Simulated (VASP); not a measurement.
# SrAg5 (P6/mmm) in VASP: further runs

SrAg5 is run at these levels: r2SCAN; tasks: single point.

Program: VASP 6.6.1. These are calculated values, not measurements. Logs are shortened: lines on timing, memory, paths and dates and some standing lists are left out, and cuts for length are marked.

### Step 1. The cell of the first run

The structure is hexagonal, space group P6/mmm (No. 191). The conventional cell has a = 5.776 Å, b = 5.776 Å, c = 4.669 Å, α = 90.00°, β = 90.00°, γ = 120.00°. Sr (site symmetry 6/mmm) has 18 Ag at 3.33 to 3.71 Å within 4.4 Å. Ag (site symmetry -6m2) has 9 Ag at 2.87 to 3.33 Å and 3 Sr at 3.33 Å within 3.8 Å. Within 3.8 Å of Ag (site symmetry mmm) lie 8 Ag at 2.87 to 2.89 Å and 4 Sr at 3.71 Å.

### Step 2. Single point, r2SCAN

Contents of POSCAR:

```
SrAg5
1.0
    5.7763161522      0.0000000029      0.0000000000
   -2.8881580786      5.0024365267      0.0000000000
    0.0000000000      0.0000000000      4.6685176500
Sr Ag
1 5
Direct
    0.0000000000      0.0000000000      0.0000000000
    0.3333333333      0.6666666667      0.0000000000
    0.6666666667      0.3333333333      0.0000000000
    0.5000000000      0.0000000000      0.5000000000
    0.5000000000      0.5000000000      0.5000000000
    0.0000000000      0.5000000000      0.5000000000
```

Contents of INCAR.step1:

```
SYSTEM = SrAg5
PREC = Accurate ; ENCUT = 520
ISMEAR = -1 ; SIGMA = 0.1
LREAL = .FALSE. ; LASPH = .TRUE.
NELM = 100 ; NBANDS = 42
GGA = PE ; ALGO = Normal
EDIFF = 1E-4 ; LWAVE = .TRUE.
LCHARG = .FALSE.
```

Contents of INCAR.step2:

```
SYSTEM = SrAg5
PREC = Accurate ; ENCUT = 520
EDIFF = 1E-7 ; ISMEAR = -1
SIGMA = 0.1 ; LREAL = .FALSE.
LASPH = .TRUE. ; NELM = 100
ALGO = Normal ; ISIF = 2
LWAVE = .FALSE. ; LCHARG = .FALSE.
METAGGA = R2SCAN ; LMIXTAU = .TRUE.
NBANDS = 42 ; ISTART = 1
```

Contents of KPOINTS:

```
Automatic mesh
0
G
  7 7 7
  0 0 0
```

Potentials or basis: VASP PAW PBE potentials, release 64 (Sr_sv, Ag).

The run is started by

```sh
$ cat potpaw_PBE.64/Sr_sv/POTCAR potpaw_PBE.64/Ag/POTCAR > POTCAR
$ cp INCAR.step1 INCAR
$ mpirun -np 1 vasp_std > vasp.out
$ cp INCAR.step2 INCAR
$ mpirun -np 1 vasp_std > vasp.out
```

OUTCAR:

```text
SYSTEM = SrAg5
   PREC = Accurate
   ENCUT = 520
   EDIFF = 1E-7
   ISMEAR = -1
   LREAL = .FALSE.
   LASPH = .TRUE.
   NELM = 100
   ISIF = 2
   METAGGA = R2SCAN
   ISTART = 1

 ion  position               nearest neighbor table
   1  0.000  0.000  0.000-   2 3.33   3 3.33   3 3.33   2 3.33   3 3.33   2 3.33   4 3.71   4 3.71
                             4 3.71   4 3.71   6 3.71   6 3.71   6 3.71   6 3.71   5 3.71   5 3.71
   2  0.333  0.667  0.000-   6 2.87   6 2.87   4 2.87   4 2.87   5 2.87   5 2.87   1 3.33   3 3.33
                             3 3.33   1 3.33   1 3.33   3 3.33
   3  0.667  0.333  0.000-   6 2.87   6 2.87   4 2.87   4 2.87   5 2.87   5 2.87   1 3.33   2 3.33
                             2 3.33   1 3.33   1 3.33   2 3.33
   4  0.500  0.000  0.500-   2 2.87   3 2.87   2 2.87   3 2.87   5 2.89   5 2.89   6 2.89   6 2.89
                             1 3.71   1 3.71   1 3.71   1 3.71
   5  0.500  0.500  0.500-   2 2.87   3 2.87   2 2.87   3 2.87   6 2.89   6 2.89   4 2.89   4 2.89
                             1 3.71   1 3.71   1 3.71   1 3.71
   6  0.000  0.500  0.500-   2 2.87   3 2.87   2 2.87   3 2.87   5 2.89   5 2.89   4 2.89   4 2.89
                             1 3.71   1 3.71   1 3.71   1 3.71

  LATTYP: Found a hexagonal cell.
 ALAT       =     5.7763161522
 C/A-ratio  =     0.8082171278

  Lattice vectors:

 A1 = (   5.7763161522,   0.0000000029,   0.0000000000)
 A2 = (  -2.8881580786,   5.0024365267,   0.0000000000)
 A3 = (   0.0000000000,   0.0000000000,   4.6685176500)

Analysis of symmetry for initial positions (statically):
=====================================================================
 Subroutine PRICEL returns:
 Original cell was already a primitive cell.

 Routine SETGRP: Setting up the symmetry group for a
 hexagonal supercell.

 Subroutine GETGRP returns: Found 24 space group operations
 (whereof 24 operations were pure point group operations)
 out of a pool of 24 trial point group operations.

The static configuration has the point symmetry D_6h.

Analysis of symmetry for dynamics (positions and initial velocities):
=====================================================================
 Subroutine PRICEL returns:
 Original cell was already a primitive cell.

 Routine SETGRP: Setting up the symmetry group for a
 hexagonal supercell.

 Subroutine GETGRP returns: Found 24 space group operations
 (whereof 24 operations were pure point group operations)
 out of a pool of 24 trial point group operations.

The dynamic configuration has the point symmetry D_6h.

 Subroutine INISYM returns: Found 24 space group operations
 (whereof 24 operations are pure point group operations),
 and found     1 'primitive' translations

----------------------------------------------------------------------------------------

                                     Primitive cell

  volume of cell :     134.8999

  direct lattice vectors                    reciprocal lattice vectors
     5.776316152  0.000000003  0.000000000     0.173120718  0.099951293  0.000000000
    -2.888158079  5.002436527  0.000000000    -0.000000000  0.199902586  0.000000000
     0.000000000  0.000000000  4.668517650     0.000000000  0.000000000  0.214200754

  length of vectors
     5.776316152  5.776316152  4.668517650     0.199902586  0.199902586  0.214200754

  position of ions in fractional coordinates (direct lattice)
     0.000000000  0.000000000  0.000000000
     0.333333333  0.666666667  0.000000000
     0.666666667  0.333333333  0.000000000
     0.500000000  1.000000000  0.500000000
     0.500000000  0.500000000  0.500000000
     0.000000000  0.500000000  0.500000000

  ion indices of the primitive-cell ions
   primitive index   ion index
                 1           1
                 2           2
                 3           3
                 4           4
                 5           5
                 6           6

----------------------------------------------------------------------------------------

 KPOINTS: Automatic mesh

Automatic generation of k-mesh.
 Grid dimensions read from file:
 generate k-points for:    7    7    7

 Generating k-lattice:

  Cartesian coordinates                     Fractional coordinates (reciprocal lattice)
     0.024731531  0.014278756  0.000000000     0.142857143  0.000000000  0.000000000
    -0.000000000  0.028557512  0.000000000    -0.000000000  0.142857143  0.000000000
     0.000000000  0.000000000  0.030600108     0.000000000  0.000000000  0.142857143

  Length of vectors
     0.028557512  0.028557512  0.030600108

  Shift w.r.t. Gamma in fractional coordinates (k-lattice)
     0.000000000  0.000000000  0.000000000

 Subroutine IBZKPT returns following result:
 ===========================================

 Found     32 irreducible k-points:

 Following reciprocal coordinates:
            Coordinates               Weight
  0.000000  0.000000  0.000000      1.000000
  0.142857 -0.000000  0.000000      6.000000
  0.285714  0.000000  0.000000      6.000000
  0.428571  0.000000  0.000000      6.000000
  0.142857  0.142857  0.000000      6.000000
  0.285714  0.142857  0.000000     12.000000
[... 16 lines left out ...]
  0.428571  0.142857  0.285714     12.000000
  0.285714  0.285714  0.285714     12.000000
 [... further k-points ...]
   k-points           NKPTS =     32   k-points in BZ     NKDIM =     32   number of bands    NBANDS=     42
   number of dos      NEDOS =    301   number of ions     NIONS =      6
   total plane-waves  NPLWV =  82944
   dimension x,y,z NGX =    48 NGY =   48 NGZ =   36
   dimension x,y,z NGXF=    96 NGYF=   96 NGZF=   72
   ions per type =               1   5
   NGX,Y,Z   is equivalent  to a cutoff of  13.81, 13.81, 12.82 a.u.
   NGXF,Y,Z  is equivalent  to a cutoff of  27.63, 27.63, 25.64 a.u.
 SYSTEM =  SrAg5
   PREC   = accura    normal or accurate (medium, high low for compatibility)
   ISTART =      1    job   : 0-new  1-cont  2-samecut
   ICHARG =      0    charge: 1-file 2-atom 10-const
   ISPIN  =      1    spin polarized calculation?
   LNONCOLLINEAR =      F non collinear calculations
   LSORBIT =      F    spin-orbit coupling
   LASPH  =      T    aspherical Exc in radial PAW
   ENCUT  =  520.0 eV  38.22 Ry    6.18 a.u.  10.74 10.74  8.68*2*pi/ulx,y,z
   NELM   =    100;   NELMIN=  2; NELMDL=  0     # of ELM steps
   EDIFF  = 0.1E-06   stopping-criterion for ELM
   LREAL  =      F    real-space projection
   EDIFFG = 0.1E-05   stopping-criterion for IOM
   NSW    =      0    number of steps for IOM
   IBRION =     -1    ionic relax: 0-MD 1-quasi-New 2-CG
   NFREE  =      0    steps in history (QN), initial steepest desc. (CG)
   ISIF   =      2    stress and relaxation
   ISYM   =      2    0-nonsym 1-usesym 2-fastsym
   POTIM  = 0.5000    time-step for ionic-motion
   TEBEG  =    0.0;   TEEND  =   0.0 temperature during run
   PSTRESS=    0.0 pullay stress
   NELECT =      65.0000    total number of electrons
   NUPDOWN=      -1.0000    fix difference up-down
   EMIN   =  10.00;   EMAX   =-10.00  energy-range for DOS
   EFERMI =   0.00;   METHOD = LEGACY
   ISMEAR =    -1;   SIGMA  =   0.10  broadening in eV -4-tet -1-fermi 0-gaus
   EFERMI_NEDOS =   21; number of points for ismear=-14 and -15
   IALGO  =     38    algorithm
   IMIX   =      4    mixing-type and parameters
     AMIX     =   0.40;   BMIX     =  1.00
     AMIX_MAG =   1.60;   BMIX_MAG =  1.00
  volume/ion in A,a.u.               =      22.48       151.72
  Fermi-wavevector in a.u.,A,eV,Ry     =   1.283440  2.425349 22.411751  1.647217
  Thomas-Fermi vector in A             =   2.415692
   LORBIT       =      0    0 simple, 1 ext, 2 COOP (PROOUT), +10 PAW based schemes
   METAGGA = R2SCAN    functional components
   LHFCALC =     F    Hartree Fock is set to
   AEXX    =    0.0000 exact exchange contribution
   IVDW    =     0    specifies the selected vdW correction
   LEPSILON=     F    determine dielectric tensor
   LRPA    =     F    only Hartree local field effects (RPA)
 non-spin polarized calculation
  energy-cutoff  :      520.00
  volume of cell :      134.90
 maximum number of plane-waves:      3689
 NGX is ok and might be reduce to    48
   NGX = 21   NGY = 21   NGZ = 17

 number of electron      64.9999999 magnetization

 Free energy of the ion-electron system (eV)
  ---------------------------------------------------
  ext. energy  EPLUGINS =         0.00000000
  ---------------------------------------------------
  free energy    TOTEN  =      -122.98704551 eV

  energy without entropy =     -122.91232211  energy(sigma->0) =     -122.94968381

 E-fermi :   5.9556     XC(G=0): -11.2026

 val. band max:        5.9262884583   @ k =   0.0000   0.0000   0.2857
 cond. band min:       5.9562995065   @ k =   0.4286   0.1429   0.4286
 fundamental gap:      0.0300110482
 Fermi energy:         5.9556058571

 k-point     1 :       0.0000    0.0000    0.0000
  band No.  band energies     occupation
      1     -31.5873      2.00000
      2     -12.9806      2.00000
      3     -12.9644      2.00000
      4     -12.9644      2.00000
      5      -1.3408      2.00000
      6      -0.3669      2.00000
[... 34 lines left out ...]
     41      12.2111      0.00000
     42      12.2111      0.00000

 k-point     2 :       0.1429   -0.0000    0.0000
  band No.  band energies     occupation
      1     -31.5872      2.00000
      2     -12.9808      2.00000
      3     -12.9663      2.00000
      4     -12.9645      2.00000
      5      -1.2297      2.00000
      6      -0.2773      2.00000
[... 34 lines left out ...]
     41      12.0855      0.00000
     42      12.3185      0.00000

 k-point     3 :       0.2857    0.0000    0.0000
  band No.  band energies     occupation
      1     -31.5872      2.00000
      2     -12.9811      2.00000
      3     -12.9705      2.00000
      4     -12.9647      2.00000
      5      -0.9392      2.00000
      6      -0.0557      2.00000
[... 897 lines left out ...]
      4     -12.9635      2.00000
      5      -0.2899      2.00000
      6      -0.2507      2.00000
[... 34 lines left out ...]
     41      12.3120      0.00000
     42      13.2432      0.00000

 k-point    24 :       0.2857    0.2857    0.2857
  band No.  band energies     occupation
      1     -31.5863      2.00000
      2     -13.0062      2.00000
      3     -12.9680      2.00000
      4     -12.9653      2.00000
      5      -0.2280      2.00000
      6      -0.2262      2.00000
[... 34 lines left out ...]
     41      12.3569      0.00000
     42      12.6799      0.00000

 [... further k-points ...]

------------------------ aborting loop because EDIFF is reached ----------------------------------------

  FORCE on cell =-STRESS in cart. coord.  units (eV):
  Direction    XX          YY          ZZ          XY          YZ          ZX
  --------------------------------------------------------------------------------------
  -------------------------------------------------------------------------------------
  Total       -1.9295267     -1.9295267     -2.3381525     -0.0000000      0.0000000      0.0000000
  in kB      -22.9165814    -22.9165814    -27.7697435     -0.0000000      0.0000000      0.0000000
  external PRESSURE =     -24.5343021 kB  Pullay stress =       0.0000000 kB

 VOLUME and BASIS-vectors are now :
 -----------------------------------------------------------------------------
  energy-cutoff  :      520.00
  volume of cell :      134.90
      direct lattice vectors                 reciprocal lattice vectors
     5.776316152  0.000000003  0.000000000     0.173120718  0.099951293  0.000000000
    -2.888158079  5.002436527  0.000000000    -0.000000000  0.199902586  0.000000000
     0.000000000  0.000000000  4.668517650     0.000000000  0.000000000  0.214200754

 POSITION                                       TOTAL-FORCE (eV/Angst)
 -----------------------------------------------------------------------------------
      0.00000      0.00000      0.00000        -0.000000      0.000000      0.000000
     -0.00000      3.33496      0.00000         0.000000      0.000000      0.000000
      2.88816      1.66748      0.00000        -0.000000     -0.000000      0.000000
      2.88816      0.00000      2.33426        -0.000000      0.000000      0.000000
      1.44408      2.50122      2.33426        -0.000000      0.000000      0.000000
     -1.44408      2.50122      2.33426        -0.000000      0.000000      0.000000
 -----------------------------------------------------------------------------------
    total drift:                               -0.000000      0.000000     -0.000000

  FREE ENERGIE OF THE ION-ELECTRON SYSTEM (eV)
  ---------------------------------------------------
  free  energy   TOTEN  =      -122.9870455136 eV

  energy  without entropy=     -122.9123221145  energy(sigma->0) =     -122.94968381
```

It took 5.7 min on 1 thread of Intel Xeon 6975P-C (Granite Rapids), shared host; peak memory 0.39 GiB.

Results:

```yaml
Free_energy: -122.9870 eV
Pressure: -2.5 GPa
Band_gap_on_the_k_mesh: zero (an odd number of electrons rules out a gap without spin polarisation)
```

Stress tensor (GPa, compression positive):
```
-2.29  0.00  0.00
 0.00 -2.29  0.00
 0.00  0.00 -2.78
```

Caveat: the PAW data sets were made with another functional, which shifts forces and pressure a little.

### Step 3. Single point, r2SCAN

This run uses another cell than the first one, of 22.92 Å³/atom.

POSCAR, as its differences from that of step 2:

```diff
@@ -2,5 +2,5 @@
 1.0
-    5.7763161522      0.0000000029      0.0000000000
-   -2.8881580786      5.0024365267      0.0000000000
-    0.0000000000      0.0000000000      4.6685176500
+    5.8131089683     -0.0000000029      0.0000000000
+   -2.9065544816      5.0343000429      0.0000000000
+    0.0000000000      0.0000000000      4.6982542400
 Sr Ag
```

Contents of INCAR.step1:

```
SYSTEM = SrAg5
PREC = Accurate
ENCUT = 520
ISMEAR = -1
SIGMA = 0.1
LREAL = .FALSE.
LASPH = .TRUE.
NELM = 60
NBANDS = 42
GGA = PE
ALGO = Normal
EDIFF = 1E-4
LWAVE = .TRUE.
LCHARG = .FALSE.
```

Contents of INCAR.step2:

```
SYSTEM = SrAg5
PREC = Accurate
ENCUT = 520
EDIFF = 1E-7
ISMEAR = -1
SIGMA = 0.1
LREAL = .FALSE.
LASPH = .TRUE.
NELM = 60
ALGO = Normal
ISIF = 2
LWAVE = .FALSE.
LCHARG = .TRUE.
METAGGA = R2SCAN
LMIXTAU = .TRUE.
LELF = .TRUE.
LVHAR = .TRUE.
NBANDS = 42
ISTART = 1
```

KPOINTS is that of step 2.

Potentials or basis: VASP PAW PBE potentials, release 64 (Sr_sv, Ag).

The run is started by

```sh
$ cat potpaw_PBE.64/Sr_sv/POTCAR potpaw_PBE.64/Ag/POTCAR > POTCAR
$ cp INCAR.step1 INCAR
$ mpirun -np 1 vasp_std > vasp.out
$ cp INCAR.step2 INCAR
$ mpirun -np 1 vasp_std > vasp.out
```

Run time: 6.6 min. Hardware: 1 thread of Intel Xeon 6975P-C (Granite Rapids), shared host; peak memory 0.4 GiB.

Results (log left out):

| Property | Result |
| --- | --- |
| Free energy | -122.9395 eV |
| Pressure | -3.5 GPa |
| Band gap on the k mesh | zero (an odd number of electrons rules out a gap without spin polarisation) |

Stress tensor (GPa, compression positive):
```
-3.28  0.00  0.00
 0.00 -3.28  0.00
 0.00  0.00 -3.95
```

Levels at points of the mesh, in eV from the Fermi level:
```tsv
k point	band 29	band 30	band 31	band 32	band 33	band 34	band 35	band 36
(0.00, 0.00, 0.00)	-3.27	-3.23	-0.41	0.41	0.41	0.78	1.48	1.48
```

Caveat: the cell stands under tension; the PAW data sets were made with another functional, which shifts forces and pressure a little.

### Step 4. Single point, r2SCAN

This run uses another cell than the first one, of 21.62 Å³/atom.

POSCAR, as its differences from that of step 3:

```diff
@@ -2,5 +2,5 @@
 1.0
-    5.8131089683     -0.0000000029      0.0000000000
-   -2.9065544816      5.0343000429      0.0000000000
-    0.0000000000      0.0000000000      4.6982542400
+    5.7012905695      0.0000000000      0.0000000000
+   -2.8506452848      4.9374624676      0.0000000000
+    0.0000000000      0.0000000000      4.6078806895
 Sr Ag
```

Contents of INCAR.step1:

```
PREC     = Accurate       # precision mode
ENCUT    = 520            # plane-wave cutoff, eV
ISMEAR   = -1             # smearing method
SIGMA    = 0.1            # smearing width, eV
LREAL    = F              # projectors in reciprocal space
LASPH    = T              # aspherical terms in the spheres
NELM     = 80             # most SCF steps
NBANDS   = 42             # bands
GGA      = PE             # functional
ALGO     = Normal         # electronic algorithm
EDIFF    = 1E-4           # SCF threshold, eV
LWAVE    = T              # write WAVECAR
LCHARG   = F              # write CHGCAR
```

Contents of INCAR.step2:

```
PREC     = Accurate       # precision mode
ENCUT    = 520            # plane-wave cutoff, eV
EDIFF    = 1E-7           # SCF threshold, eV
ISMEAR   = -1             # smearing method
SIGMA    = 0.1            # smearing width, eV
LREAL    = F              # projectors in reciprocal space
LASPH    = T              # aspherical terms in the spheres
NELM     = 80             # most SCF steps
ALGO     = Normal         # electronic algorithm
ISIF     = 2              # what is computed and relaxed
LWAVE    = F              # write WAVECAR
LCHARG   = T              # write CHGCAR
METAGGA  = R2SCAN         # meta-GGA
LMIXTAU  = T            
LELF     = T              # ELF
LVHAR    = T            
NBANDS   = 42             # bands
ISTART   = 1
```

Contents of KPOINTS:

```
regular mesh
0
Gamma
  7 7 7
```

The run is started by

```sh
$ cat potpaw_PBE.64/Sr_sv/POTCAR potpaw_PBE.64/Ag/POTCAR > POTCAR
$ cp INCAR.step1 INCAR
$ mpirun -np 1 vasp_std > vasp.out
$ cp INCAR.step2 INCAR
$ mpirun -np 1 vasp_std > vasp.out
```

Run time: 4.8 min. Hardware: 1 thread of Intel Xeon 6975P-C (Granite Rapids), shared host; peak memory 0.34 GiB.

Results (log left out):

- Free energy: -123.0254 eV
- Pressure: 0.1 GPa
- Band gap on the k mesh: zero (an odd number of electrons rules out a gap without spin polarisation)

Levels at points of the mesh, in eV from the Fermi level:
| k point | band 30 | band 31 | band 32 | band 33 | band 34 | band 35 |
| --- | --- | --- | --- | --- | --- | --- |
| (0.00, 0.00, 0.00) | -3.24 | -0.41 | 0.44 | 0.44 | 0.73 | 1.50 |

Caveat: the PAW data sets were made with another functional, which shifts forces and pressure a little.

### Step 5. Overview

| cell | gap on the mesh (eV) | pressure (GPa) |
| --- | --- | --- |
| a = 5.776, b = 5.776, c = 4.669 Å, angles 90.0, 90.0, 120.0°, 6 atoms | none | -2.5 |
| a = 5.813, b = 5.813, c = 4.698 Å, angles 90.0, 90.0, 120.0°, 6 atoms | none | -3.5 |
| a = 5.701, b = 5.701, c = 4.608 Å, angles 90.0, 90.0, 120.0°, 6 atoms | none | 0.1 |

Alike in all rows: task single point; level r2SCAN; potentials or basis VASP PAW PBE potentials, release 64 (Sr_sv, Ag); no spin polarisation; k mesh 7 × 7 × 7; cutoff (eV) 520; smearing fermi-dirac 0.1 eV.

Caveats: the PAW data sets were made with another functional, which shifts forces and pressure a little; the cell stands under tension (at least some runs).

Total energies depend on the potentials used, so only differences within one code and one set of settings carry meaning.
